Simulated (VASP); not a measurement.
# FeSi2 (Linzhiite): cell size against the level of theory

Aim: relax FeSi2 (Linzhiite) at several levels and hold each cell against experiment. The levels: PBEsol, LDA, PBE, r2SCAN and PBEsol + D3(BJ). LASPH is on for some levels and off for others; the table marks which. The start is a cell from a database of measured crystal structures.

Program: VASP 6.6.1. Level of theory: PBEsol, spin-polarised from a ferromagnetic start (one magnetic atom a cell); plane waves and PAW (Fe, Si), in the first sound run; inputs show where later runs differ. Results are calculated unless marked as measured.

## (1) The structure

Before any relaxation, the start is as follows. Symmetry: P4/mmm, No. 123, tetragonal system. Conventional cell: a = 2.696 Å, b = 2.696 Å, c = 5.147 Å, α = 90.00°, β = 90.00°, γ = 90.00°. Nearest to Fe lie 8 Si at 2.36 Å. Nearest to Si lie 1 Si at 2.35 Å and 4 Fe at 2.36 Å. Farther neighbours are not listed.

Coordinates:

```xyz
3
Lattice="2.6960 0.0000 0.0000 0.0000 2.6960 0.0000 0.0000 0.0000 5.1470" Properties=species:S:1:pos:R:3 pbc="T T T"
Fe    1.3480    1.3480    0.0000
Si    0.0000    0.0000    1.3984
Si    0.0000    0.0000    3.7486
```

## (2) Relaxation with PBEsol

The start need not lie at this functional's minimum. ISIF = 3 frees volume, shape and positions, and EDIFFG sets the threshold on forces and stress at which the search stops. PBEsol restores the gradient expansion of exchange and is tuned for the cells of solids.

Contents of INCAR:

```
SYSTEM = FeSi2
PREC = Accurate
ENCUT = 520
EDIFF = 1E-06
NELM = 100
ISMEAR = -1
SIGMA = 0.05
LREAL = .FALSE.
ALGO = Normal
GGA = PS
NBANDS = 15
ISPIN = 2
MAGMOM = 3 0 0
LMAXMIX = 4
LORBIT = 11
LWAVE = .FALSE.
LCHARG = .FALSE.
KPAR = 2
IBRION = 2
NSW = 60
ISIF = 3
EDIFFG = -0.01
```

Contents of POSCAR:

```
FeSi2
1.0
    2.6960000000      0.0000000000      0.0000000000
    0.0000000000      2.6960000000      0.0000000000
    0.0000000000      0.0000000000      5.1470000000
Fe Si
1 2
Direct
    0.5000000000      0.5000000000      0.0000000000
    0.0000000000      0.0000000000      0.2717000000
    0.0000000000      0.0000000000      0.7283000000
```

Contents of KPOINTS:

```
Automatic mesh
0
Gamma
8 8 5
0 0 0
```

PAW data sets: Fe and Si (PBE family, release 64).

Run with:

```
$ mpirun -np 2 vasp_std
```

The program printed:

```text
[banner, memory and clock lines left out]
running    2 mpi-ranks, on    1 nodes
 distrk:  each k-point on    1 cores,    2 groups
 distr:  one band on    1 cores,    1 groups

 POSCAR found type information on POSCAR FeSi
 POSCAR found :  2 types and       3 ions
|                                                                             |
|               ----> ADVICE to this user running VASP <----                  |
|                                                                             |
|     You enforced a specific xc type in the INCAR file but a different       |
|     [... a line on the potential file left out ...]
|     I HOPE YOU KNOW WHAT YOU ARE DOING!                                     |
|                                                                             |

 LDA part: xc-table for (Slater+PW92), standard interpolation
 POSCAR, INCAR and KPOINTS ok, starting setup
 FFT: planning ... GRIDC
 FFT: planning ... GRID_SOFT
 FFT: planning ... GRID
 WAVECAR not read
 entering main loop
       N       E                     dE             d eps       ncg     rms          rms(c)
DAV:   1     0.539847080007E+02    0.53985E+02   -0.67907E+03  2708   0.104E+03
DAV:   2    -0.197679488184E+02   -0.73753E+02   -0.65265E+02  2805   0.198E+02
DAV:   3    -0.228693332874E+02   -0.31014E+01   -0.29967E+01  3684   0.444E+01
DAV:   4    -0.229295406383E+02   -0.60207E-01   -0.60086E-01  3109   0.593E+00
DAV:   5    -0.229311316018E+02   -0.15910E-02   -0.15907E-02  3721   0.102E+00    0.191E+01
DAV:   6    -0.267585467408E+02   -0.38274E+01   -0.22508E+01  3507   0.983E+01    0.208E+01
DAV:   7    -0.219794036500E+02    0.47791E+01   -0.15420E+01  3630   0.870E+01    0.582E+00
DAV:   8    -0.219753512370E+02    0.40524E-02   -0.67888E-01  3428   0.840E+00    0.227E+00
DAV:   9    -0.219458074694E+02    0.29544E-01   -0.65016E-02  3767   0.464E+00    0.120E+00
DAV:  10    -0.219432279714E+02    0.25795E-02   -0.42461E-03  3370   0.532E-01    0.535E-01
DAV:  11    -0.219422305122E+02    0.99746E-03   -0.69580E-04  3485   0.216E-01    0.164E-01
DAV:  12    -0.219422337023E+02   -0.31901E-05   -0.14774E-04  3411   0.974E-02    0.700E-02
DAV:  13    -0.219422602182E+02   -0.26516E-04   -0.19102E-05  4011   0.698E-02    0.352E-02
DAV:  14    -0.219422771957E+02   -0.16977E-04   -0.22362E-05  3943   0.913E-02    0.190E-02
DAV:  15    -0.219422798389E+02   -0.26433E-05   -0.41831E-06  3544   0.281E-02    0.789E-03
DAV:  16    -0.219422810479E+02   -0.12089E-05   -0.84164E-07  1778   0.211E-02    0.590E-03
DAV:  17    -0.219422815199E+02   -0.47208E-06   -0.96107E-07  1747   0.166E-02
   1 F= -.21942282E+02 E0= -.21937153E+02  d E =-.219423E+02  mag=     0.0004
 curvature:   0.00 expect dE= 0.000E+00 dE for cont linesearch  0.000E+00
 trial: gam= 0.00000 g(F)=  0.689E-03 g(S)=  0.401E-01 ort = 0.000E+00 (trialstep = 0.100E+01)
 search vector abs. value=  0.408E-01
 bond charge predicted
       N       E                     dE             d eps       ncg     rms          rms(c)
DAV:   1    -0.222165205216E+02   -0.27424E+00   -0.29716E+00  2952   0.320E+01    0.541E+00
DAV:   2    -0.229659173625E+02   -0.74940E+00   -0.30083E+00  3472   0.461E+01    0.876E+00
DAV:   3    -0.219421618132E+02    0.10238E+01   -0.18993E+00  3552   0.367E+01    0.105E+00
DAV:   4    -0.219383773644E+02    0.37844E-02   -0.81654E-02  3022   0.213E+00    0.510E-01
DAV:   5    -0.219355713833E+02    0.28060E-02   -0.52318E-03  3743   0.146E+00    0.136E-01
DAV:   6    -0.219354805396E+02    0.90844E-04   -0.37666E-04  4008   0.232E-01    0.632E-02
DAV:   7    -0.219354624608E+02    0.18079E-04   -0.30333E-05  3989   0.866E-02    0.205E-02
DAV:   8    -0.219354620236E+02    0.43718E-06   -0.71692E-06  3563   0.420E-02
   2 F= -.21935462E+02 E0= -.21930761E+02  d E =0.681950E-02  mag=    -0.0000
[...]
3 F= -.21951323E+02 E0= -.21946378E+02  d E =-.904153E-02  mag=    -0.0000
[...]
4 F= -.21951321E+02 E0= -.21946380E+02  d E =-.903963E-02  mag=     0.0000
[...]
5 F= -.21951355E+02 E0= -.21946412E+02  d E =-.333533E-04  mag=     0.0000
[...]
6 F= -.21951368E+02 E0= -.21946427E+02  d E =-.469875E-04  mag=    -0.0000
[...]
7 F= -.21951361E+02 E0= -.21946403E+02  d E =0.754824E-05  mag=    -0.0000
 trial-energy change:    0.000008  1 .order    0.000003   -0.000023    0.000030
 step:   0.2727(harm=  0.3664)  dis= 0.00013  next Energy=   -21.951372 (dE=-0.371E-05)
 bond charge predicted
       N       E                     dE             d eps       ncg     rms          rms(c)
DAV:   1    -0.219514144346E+02   -0.53504E-04   -0.52792E-04  3057   0.398E-01    0.671E-02
DAV:   2    -0.219515448418E+02   -0.13041E-03   -0.50671E-04  3564   0.605E-01    0.112E-01
DAV:   3    -0.219513714365E+02    0.17341E-03   -0.24821E-04  3504   0.435E-01    0.126E-02
DAV:   4    -0.219513709622E+02    0.47435E-06   -0.94732E-06  2798   0.235E-02
   8 F= -.21951371E+02 E0= -.21946424E+02  d E =-.282089E-05  mag=     0.0000
 curvature:  -0.20 expect dE=-0.341E-05 dE for cont linesearch -0.164E-05
 trial: gam= 0.00000 g(F)=  0.108E-06 g(S)=  0.171E-04 ort =-0.163E-04 (trialstep = 0.716E+00)
 search vector abs. value=  0.172E-04
 reached required accuracy - stopping structural energy minimisation
```

Run time: 1.9 min. Hardware: 2 MPI ranks of Intel Xeon Platinum 8488C (Sapphire Rapids), shared host; peak memory 0.36 GiB.

The logs omit lines about the potential files and the build; timing stands in the text.

Parts of OUTCAR (step 2):

```text
ion  position               nearest neighbor table
   1  0.500  0.500  0.000-   2 2.36   3 2.36   2 2.36   3 2.36   2 2.36   3 2.36   2 2.36   3 2.36

  LATTYP: Found a simple tetragonal cell.
 ALAT       =     2.6960000000
 C/A-ratio  =     1.9091246291

 Subroutine GETGRP returns: Found 16 space group operations
 (whereof 16 operations were pure point group operations)

The static configuration has the point symmetry D_4h.

 Found     45 irreducible k-points:

   k-points           NKPTS =     45   k-points in BZ     NKDIM =     45   number of bands    NBANDS=     15

   dimension x,y,z NGX =    20 NGY =   20 NGZ =   40
   dimension x,y,z NGXF=    40 NGYF=   40 NGZF=   80

   ENCUT  =  520.0 eV  38.22 Ry    6.18 a.u.   5.01  5.01  9.57*2*pi/ulx,y,z

   NELECT =      16.0000    total number of electrons

 k-points in reciprocal lattice and weights: Automatic mesh
   0.00000000  0.00000000  0.00000000       0.003
   0.12500000  0.00000000  0.00000000       0.013
   0.25000000  0.00000000  0.00000000       0.013
   0.37500000  0.00000000  0.00000000       0.013
   0.50000000  0.00000000  0.00000000       0.006
   0.12500000  0.12500000  0.00000000       0.013
   0.25000000  0.12500000  0.00000000       0.025
   0.37500000  0.12500000  0.00000000       0.025
   0.50000000  0.12500000  0.00000000       0.013
[...]
0.50000000  0.37500000  0.40000000       0.025
   0.50000000  0.50000000  0.40000000       0.006

 average (electrostatic) potential at core
       1 -39.2178       2 -79.6208       3 -79.6208

 E-fermi :  10.0000

 spin component 1
 k-point     1 :       0.0000    0.0000    0.0000
  band No.  band energies     occupation
    ...
      4       6.4011      1.00000
      5       8.3488      1.00000
      6       8.5008      1.00000
      7       8.5008      1.00000
      8       9.3950      0.99999
      9      14.5782      0.00000
     10      14.5782      0.00000
     11      16.6119      0.00000
     12      17.1427      0.00000
     13      18.0270      0.00000
    ...

 k-point     2 :       0.1250    0.0000    0.0000
  band No.  band energies     occupation
    ...
      4       6.3706      1.00000
      5       8.2282      1.00000
      6       8.3133      1.00000
      7       8.5591      1.00000
      8       9.1243      1.00000
      9      12.2542      0.00000
     10      15.0097      0.00000
     11      16.2169      0.00000
     12      17.0013      0.00000
     13      17.6551      0.00000
    ...

 k-point     3 :       0.2500    0.0000    0.0000
  band No.  band energies     occupation
    ...
      4       5.7074      1.00000
      5       7.5415      1.00000
      6       7.9596      1.00000
      7       8.5726      1.00000
      8       8.7037      1.00000
      9      10.3256      0.00148
     10      13.8215      0.00000
     11      15.5006      0.00000
     12      16.1005      0.00000
     13      17.9100      0.00000
    ...

 k-point     4 :       0.3750    0.0000    0.0000
  band No.  band energies     occupation
    ...
      4       4.4761      1.00000
      5       6.6908      1.00000
      6       7.4379      1.00000
      7       8.1119      1.00000
      8       8.8541      1.00000
      9      10.0655      0.21257
     10      12.1182      0.00000
     11      13.1521      0.00000
     12      17.5515      0.00000
     13      17.9454      0.00000
    ...

 k-point     5 :       0.5000    0.0000    0.0000
  band No.  band energies     occupation
    ...
      4       5.5210      1.00000
      5       6.1980      1.00000
      6       6.8028      1.00000
      7       7.9395      1.00000
      8       8.9182      1.00000
      9      10.1174      0.08735
     10      11.5100      0.00000
     11      12.3072      0.00000
     12      17.9552      0.00000
     13      18.5976      0.00000
    ...

 k-point     6 :       0.1250    0.1250    0.0000
  band No.  band energies     occupation
    ...
      4       6.4040      1.00000
      5       7.9715      1.00000
      6       8.2538      1.00000
      7       8.6371      1.00000
      8       8.8338      1.00000
      9      12.1361      0.00000
     10      13.1334      0.00000
     11      15.9589      0.00000
     12      17.3347      0.00000
     13      17.7902      0.00000
    ...

  Total       -0.0216859     -0.0216859     -0.0110739      0.0000000      0.0000000      0.0000000
  in kB       -0.9468193     -0.9468193     -0.4834922      0.0000000      0.0000000      0.0000000
  external PRESSURE =      -0.7923769 kB  Pullay stress =       0.0000000 kB

  energy-cutoff  :      520.00
  volume of cell :       36.70
      direct lattice vectors                 reciprocal lattice vectors
     2.681034596  0.000000000  0.000000000     0.372990338 -0.000000000 -0.000000000
     0.000000000  2.681034596 -0.000000000    -0.000000000  0.372990338 -0.000000000
     0.000000000  0.000000000  5.105232170    -0.000000000  0.000000000  0.195877478

 POSITION                                       TOTAL-FORCE (eV/Angst)
 -----------------------------------------------------------------------------------
      1.34052      1.34052      0.00000        -0.000000      0.000000      0.000000
      0.00000      0.00000      1.38660        -0.000000      0.000000     -0.001059
      2.68103      0.00000      3.71863         0.000000     -0.000000      0.001059
 -----------------------------------------------------------------------------------
    total drift:                               -0.000000     -0.000000     -0.000000

  FREE ENERGIE OF THE ION-ELECTRON SYSTEM (eV)
  ---------------------------------------------------
  free  energy   TOTEN  =       -21.9513709622 eV

  energy  without entropy=      -21.9414762235  energy(sigma->0) =      -21.94642359

 reached required accuracy - stopping structural energy minimisation

 total charge
# of ion       s       p       d       tot
------------------------------------------
    1        0.469   0.706   6.711   7.885
    2        0.734   0.899   0.000   1.632
    3        0.734   0.899   0.000   1.632
--------------------------------------------------
tot          1.936   2.503   6.711  11.150

 magnetization (x)
# of ion       s       p       d       tot
------------------------------------------
    1        0.000   0.000   0.000   0.000
    2       -0.000  -0.000   0.000  -0.000
    3       -0.000  -0.000   0.000  -0.000
--------------------------------------------------
tot          0.000  -0.000   0.000   0.000

[... 2 further parts left out ...]
```

CONTCAR:

```
FeSi2
   1.00000000000000
     2.6810345959142903    0.0000000000000000    0.0000000000000000
     0.0000000000000000    2.6810345959142903   -0.0000000000000000
     0.0000000000000000    0.0000000000000000    5.1052321704781649
  Fe              Si
     1     2
Direct
     0.5000000000000000    0.5000000000000000    0.0000000000000000
     0.0000000000000000    0.0000000000000000    0.2716043916353081
     1.0000000000000000    0.0000000000000000    0.7283956083646917
```

The moments of the start collapse, so the state is non-magnetic; other starts or orders were not tried. The k-mesh is coarse for a metal. LASPH is off, so gradient terms of the non-spherical density inside the spheres are left out; for open d or f shells this can shift gaps and moments. The PAW data sets were made with PBE, which is usual practice but a small mismatch for other functionals. The run keeps the 16 symmetry operations of its start, so it cannot find a distortion of lower symmetry.

Step by step:

| step | energy less that of the first step (eV) | largest force (eV/Å) | pressure (GPa) | volume (Å³) |
| --- | --- | --- | --- | --- |
| 1 | 0.0000 | 0.0845 | -3.85 | 37.41 |
| 2 | 0.0068 | 0.2138 | 5.47 | 35.81 |
| 3 | -0.0090 | 0.0383 | -0.12 | 36.71 |
| 4 | -0.0090 | 0.0411 | -0.02 | 36.70 |
| 5 | -0.0091 | 0.0169 | 0.10 | 36.68 |
| 6 | -0.0091 | 0.0034 | 0.09 | 36.69 |
| 7 | -0.0091 | 0.0111 | -0.12 | 36.72 |
| 8 | -0.0091 | 0.0011 | -0.08 | 36.70 |

```
conventional cell, symmetrised  before  after  change
                         a (Å)   2.696  2.681  -0.6 %
                         b (Å)   2.696  2.681  -0.6 %
                         c (Å)   5.147  5.105  -0.8 %
              volume (Å³/atom)   12.47  12.23  -1.9 %
```

Final coordinates:

```xyz
3
Lattice="2.6810 0.0000 0.0000 0.0000 2.6810 0.0000 0.0000 0.0000 5.1052" Properties=species:S:1:pos:R:3 pbc="T T T"
Fe    1.3405    1.3405    0.0000
Si    0.0000    0.0000    1.3866
Si    0.0000    0.0000    3.7186
```

This step gave:

| Item | Value |
| --- | --- |
| electrons | 16 |
| bands | 15 |
| irreducible k-points | 45 |
| symmetry operations | 16 |
| free energy (TOTEN) | -21.95 eV |
| energy at zero smearing | -21.95 eV |
| Fermi energy | 10 eV |
| pressure | -0.07924 GPa |
| metallic | yes |
| SCF cycles over all ionic steps | 54 |

The spin moment in the PAW sphere vanishes on all atoms.

It ends with a largest force of 0.001 eV/Å and a pressure of -0.08 GPa. The volume lies -1.9 % from that of the database's start, which holds the thermal and zero-point expansion of its experiment. The conventional cell has a = 2.681 and c = 5.105 Å.

[end of part 1 of 3]

[Lines on the potential files, build, host, timing and source positions are cut from VASP's logs without a mark.]

[Logs are printed without paths, hosts, clocks, repeated set-up lines and the standing remarks that a program may print on its own settings, such as how far it seeks lower states.]

[Hosts, paths, dates, database ids (printed as entryN), source tags and the programs' standing remarks are cut or masked in the printed files.]

[A measured line is paired with the nearest computed mode of its activity, which favours agreement.]

[In band tables of VASP the shares of atoms and orbitals are scaled to a sum of 1 inside the atoms' spheres.]
